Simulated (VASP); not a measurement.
# SrAl2H2 (P3m1) in VASP: a series of runs, part 3 of 3

VASP 6.6.1. Earlier steps stand in the parts before.

## Step 5: Single point, PBEsol (all Sr atoms moved +0.037 Å, as atom 1 along Cartesian [0 0 1])

INCAR

```
SYSTEM = SrAl2H2
  ALGO = Normal
  EDIFF = 1E-6
  ENCUT = 520
  GGA = PS
  ISIF = 2
  ISMEAR = 0
  LASPH = .True.
  LCHARG = .False.
  LREAL = .False.
  LWAVE = .False.
  NBANDS = 17
  NELM = 80
  PREC = Accurate
  SIGMA = 0.15
```

KPOINTS

```
k-points
0
Gamma
  12 12 10
  0 0 0
```

POSCAR

```
SrAl2H2
1.0
    4.5252979390      0.0000000000      0.0000000000
   -2.2626489695      3.9190229748      0.0000000000
    0.0000000000      0.0000000000      4.7214000000
Sr Al H
1 2 2
Direct
    0.0000000000      0.0000000000      0.0079425594
    0.3333333333      0.6666666667      0.4589000000
    0.6666666667      0.3333333333      0.5411000000
    0.3333333333      0.6666666667      0.0976000000
    0.6666666667      0.3333333333      0.9024000000
```

Potentials or basis: VASP PAW PBE potentials, release 64 (Sr_sv, Al, H).

On the command line:

```console
$ cat potpaw_PBE.64/Sr_sv/POTCAR potpaw_PBE.64/Al/POTCAR potpaw_PBE.64/H/POTCAR > POTCAR
$ mpirun -np 1 vasp_std > vasp.out
```

OUTCAR:

```text
SYSTEM = SrAl2H2
   EDIFF = 1E-6
   ENCUT = 520
   GGA = PS
   ISIF = 2
   ISMEAR = 0
   LASPH = .True.
   LREAL = .False.
   NELM = 80
   PREC = Accurate

 ion  position               nearest neighbor table
   1  0.000  0.000  0.008-   4 2.65   4 2.65   4 2.65   5 2.66   5 2.66   5 2.66   2 3.37   2 3.37
                             2 3.37   3 3.42   3 3.42   3 3.42   3 3.63   3 3.63   3 3.63   2 3.68
   2  0.333  0.667  0.459-   4 1.71   3 2.64   3 2.64   3 2.64   1 3.37   1 3.37   1 3.37   1 3.68
                             1 3.68   1 3.68
   3  0.667  0.333  0.541-   5 1.71   2 2.64   2 2.64   2 2.64   1 3.42   1 3.42   1 3.42   1 3.63
                             1 3.63   1 3.63
   4  0.333  0.667  0.098-   2 1.71   1 2.65   1 2.65   1 2.65
   5  0.667  0.333  0.902-   3 1.71   1 2.66   1 2.66   1 2.66

  LATTYP: Found a hexagonal cell.
 ALAT       =     4.5252979390
 C/A-ratio  =     1.0433346188

  Lattice vectors:

 A1 = (   4.5252979390,   0.0000000000,   0.0000000000)
 A2 = (  -2.2626489695,   3.9190229748,   0.0000000000)
 A3 = (   0.0000000000,   0.0000000000,   4.7214000000)

Analysis of symmetry for initial positions (statically):
=====================================================================
 Subroutine PRICEL returns:
 Original cell was already a primitive cell.

 Routine SETGRP: Setting up the symmetry group for a
 hexagonal supercell.

 Subroutine GETGRP returns: Found  6 space group operations
 (whereof  6 operations were pure point group operations)
 out of a pool of 24 trial point group operations.

The static configuration has the point symmetry C_3v.

Analysis of symmetry for dynamics (positions and initial velocities):
=====================================================================
 Subroutine PRICEL returns:
 Original cell was already a primitive cell.

[... 134 lines left out ...]
  volume/ion in A,a.u.               =      16.75       113.01
  Fermi-wavevector in a.u.,A,eV,Ry     =   0.980694  1.853244 13.085562  0.961762
  Thomas-Fermi vector in A             =   2.111644
   LORBIT       =      0    0 simple, 1 ext, 2 COOP (PROOUT), +10 PAW based schemes
   GGA     = PS    functional components
   LHFCALC =     F    Hartree Fock is set to
   AEXX    =    0.0000 exact exchange contribution
   IVDW    =     0    specifies the selected vdW correction
   LEPSILON=     F    determine dielectric tensor
   LRPA    =     F    only Hartree local field effects (RPA)
 non-spin polarized calculation
 Gauss-broadening in eV      SIGMA  =   0.15
  energy-cutoff  :      520.00
  volume of cell :       83.73
 maximum number of plane-waves:      2292
 NGX is ok and might be reduce to    36
   NGX = 17   NGY = 17   NGZ = 17

 number of electron      17.9999999 magnetization

 Free energy of the ion-electron system (eV)
  ---------------------------------------------------
  ext. energy  EPLUGINS =         0.00000000
  ---------------------------------------------------
  free energy    TOTEN  =       -18.14495326 eV

  energy without entropy =      -18.14192171  energy(sigma->0) =      -18.14343748

 E-fermi :   3.9837     XC(G=0):  -9.2000

 val. band max:        3.9341273862   @ k =   0.4167   0.0000   0.1000
 cond. band min:       4.0424155382   @ k =   0.0833   0.0000   0.4000
 fundamental gap:      0.1082881519
 Fermi energy:         3.9837123834

 k-point     1 :       0.0000    0.0000    0.0000
  band No.  band energies     occupation
      1     -31.6325      2.00000
      2     -13.6866      2.00000
      3     -13.6403      2.00000
      4     -13.6403      2.00000
      5      -4.7390      2.00000
      6      -0.1956      2.00000
[... 457 lines left out ...]
      4     -13.6467      2.00000
      5      -4.3949      2.00000
      6      -0.7246      2.00000
[... 9 lines left out ...]
     16       8.6058      0.00000
     17       8.8435      0.00000

 [... further k-points ...]

------------------------ aborting loop because EDIFF is reached ----------------------------------------

  FORCE on cell =-STRESS in cart. coord.  units (eV):
  Direction    XX          YY          ZZ          XY          YZ          ZX
  --------------------------------------------------------------------------------------
  -------------------------------------------------------------------------------------
  Total       -0.6668858     -0.6668858     -0.4636918      0.0000000      0.0000000      0.0000000
  in kB      -12.7604587    -12.7604587     -8.8724626      0.0000000      0.0000000      0.0000000
  external PRESSURE =     -11.4644600 kB  Pullay stress =       0.0000000 kB

 VOLUME and BASIS-vectors are now :
 -----------------------------------------------------------------------------
  energy-cutoff  :      520.00
  volume of cell :       83.73
      direct lattice vectors                 reciprocal lattice vectors
     4.525297939  0.000000000  0.000000000     0.220979925  0.127582819  0.000000000
    -2.262648969  3.919022975  0.000000000     0.000000000  0.255165639  0.000000000
     0.000000000  0.000000000  4.721400000     0.000000000  0.000000000  0.211801584

 POSITION                                       TOTAL-FORCE (eV/Angst)
 -----------------------------------------------------------------------------------
      0.00000      0.00000      0.03750         0.000000     -0.000000     -0.085435
     -0.00000      2.61268      2.16665        -0.000000     -0.000000      0.235499
      2.26265      1.30634      2.55475         0.000000     -0.000000     -0.151852
     -0.00000      2.61268      0.46081         0.000000     -0.000000     -0.134838
      2.26265      1.30634      4.26059         0.000000      0.000000      0.136627
 -----------------------------------------------------------------------------------
    total drift:                                0.000000     -0.000000      0.000117

  FREE ENERGIE OF THE ION-ELECTRON SYSTEM (eV)
  ---------------------------------------------------
  free  energy   TOTEN  =       -18.1449532554 eV

  energy  without entropy=      -18.1419217074  energy(sigma->0) =      -18.14343748
```

stdout:

```text
POSCAR found type information on POSCAR SrAlH
 POSCAR found :  3 types and       5 ions
 scaLAPACK will be used
 -----------------------------------------------------------------------------
|                                                                             |
|                                                                             |
|     You enforced a specific xc type in the INCAR file but a different       |
|     I HOPE YOU KNOW WHAT YOU ARE DOING!                                     |
|                                                                             |
 -----------------------------------------------------------------------------

 LDA part: xc-table for (Slater+PW92), standard interpolation
 POSCAR, INCAR and KPOINTS ok, starting setup
 FFT: planning ... GRIDC
 FFT: planning ... GRID_SOFT
 FFT: planning ... GRID
 WAVECAR not read
 entering main loop
```

It took 2.6 min on 1 thread of AMD EPYC 9R45 (Zen 5), shared host; peak memory 0.35 GiB.

Results:

```yaml
Free_energy: -18.1450 eV
Pressure: -1.1 GPa
Largest_force: 0.235 eV/Å
Band_gap_on_the_k_mesh: zero (bands 9 and 10 overlap by 0.63 eV)
```

Forces on the atoms (eV/Å):
```
Sr   0.000  0.000 -0.085
Al   0.000  0.000  0.235
Al   0.000  0.000 -0.152
H    0.000  0.000 -0.135
H    0.000  0.000  0.137
```

Caveat: the cell differs from its parent crystal (all Sr atoms moved +0.037 Å, as atom 1 along Cartesian [0 0 1]); the PAW data sets were made with another functional, which shifts forces and pressure a little.

## Step 6: Single point, PBEsol (all Sr atoms moved +0.013 Å, as atom 1 along Cartesian [0 0 1])

INCAR

```
PREC = Accurate ; ENCUT = 520
EDIFF = 1E-6 ; ISMEAR = 0
SIGMA = 0.15 ; LREAL = False
LASPH = True ; NELM = 60
ALGO = Normal ; ISIF = 2
LWAVE = False ; LCHARG = True
GGA = PS ; LELF = True
LVHAR = True ; NBANDS = 17
```

KPOINTS

```
regular mesh
0
Gamma
  12 12 10
```

POSCAR: that of step 5 with these lines changed.

```diff
@@ -8,3 +8,3 @@
 Direct
-    0.0000000000      0.0000000000      0.0079425594
+    0.0000000000      0.0000000000      0.0026475198
     0.3333333333      0.6666666667      0.4589000000
```

Potentials or basis: VASP PAW PBE potentials, release 64 (Sr_sv, Al, H).

On the command line:

```console
$ cat potpaw_PBE.64/Sr_sv/POTCAR potpaw_PBE.64/Al/POTCAR potpaw_PBE.64/H/POTCAR > POTCAR
$ mpirun -np 1 vasp_std > vasp.out
```

Run time: 3 min. Hardware: 1 thread of AMD EPYC 9R45 (Zen 5), shared host; peak memory 0.35 GiB.

Results (log left out):

```
Free energy            : -18.1464 eV
Pressure               : -1.2 GPa
Largest force          : 0.208 eV/Å
Band gap on the k mesh : zero (bands 9 and 10 overlap by 0.64 eV)
```

Forces on the atoms (eV/Å):
```
Sr   0.000  0.000 -0.028
Al   0.000  0.000  0.208
Al   0.000  0.000 -0.180
H    0.000  0.000 -0.135
H    0.000  0.000  0.136
```

Stress tensor (GPa, compression positive):
```
-1.31  0.00  0.00
 0.00 -1.31  0.00
 0.00  0.00 -0.92
```

Levels at points of the mesh, in eV from the Fermi level:
```tsv
k point	band 6	band 7	band 8	band 9	band 10	band 11	band 12	band 13
(0.00, 0.00, 0.00)	-4.18	-3.30	-0.52	-0.52	0.42	2.76	2.76	3.79
(0.50, 0.00, 0.00)	-6.33	-2.83	-1.85	-0.97	-0.19	2.07	2.39	2.73
(0.00, 0.00, 0.50)	-6.85	-2.37	0.45	0.45	1.13	1.13	1.61	1.83
(0.50, 0.00, 0.50)	-5.61	-4.08	-3.66	-1.33	1.41	2.65	3.77	4.69
```

Caveat: the cell differs from its parent crystal (all Sr atoms moved +0.013 Å, as atom 1 along Cartesian [0 0 1]); the PAW data sets were made with another functional, which shifts forces and pressure a little.

## Step 7: Summary

```csv
cell,gap on the mesh (eV),pressure (GPa),largest force (eV/Å)
"as given, atomic positions A",none,-1.2,0.22
"as given, atomic positions B",none,-1.2,0.29
"as given, atomic positions C",none,-1.2,0.26
"as given, atomic positions D",none,-1.1,0.24
"as given, atomic positions E",none,-1.2,0.21
```

Alike in all rows: task single point; level PBEsol; potentials or basis VASP PAW PBE potentials, release 64 (Sr_sv, Al, H); no spin polarisation; k mesh 12 × 12 × 10; cutoff (eV) 520; smearing gaussian 0.15 eV.

Caveats: the PAW data sets were made with another functional, which shifts forces and pressure a little.

Total energies depend on the potentials used, so only differences within one code and one set of settings carry meaning.

The gap in the log of VASP goes by the Fermi energy; the results here count the filled bands.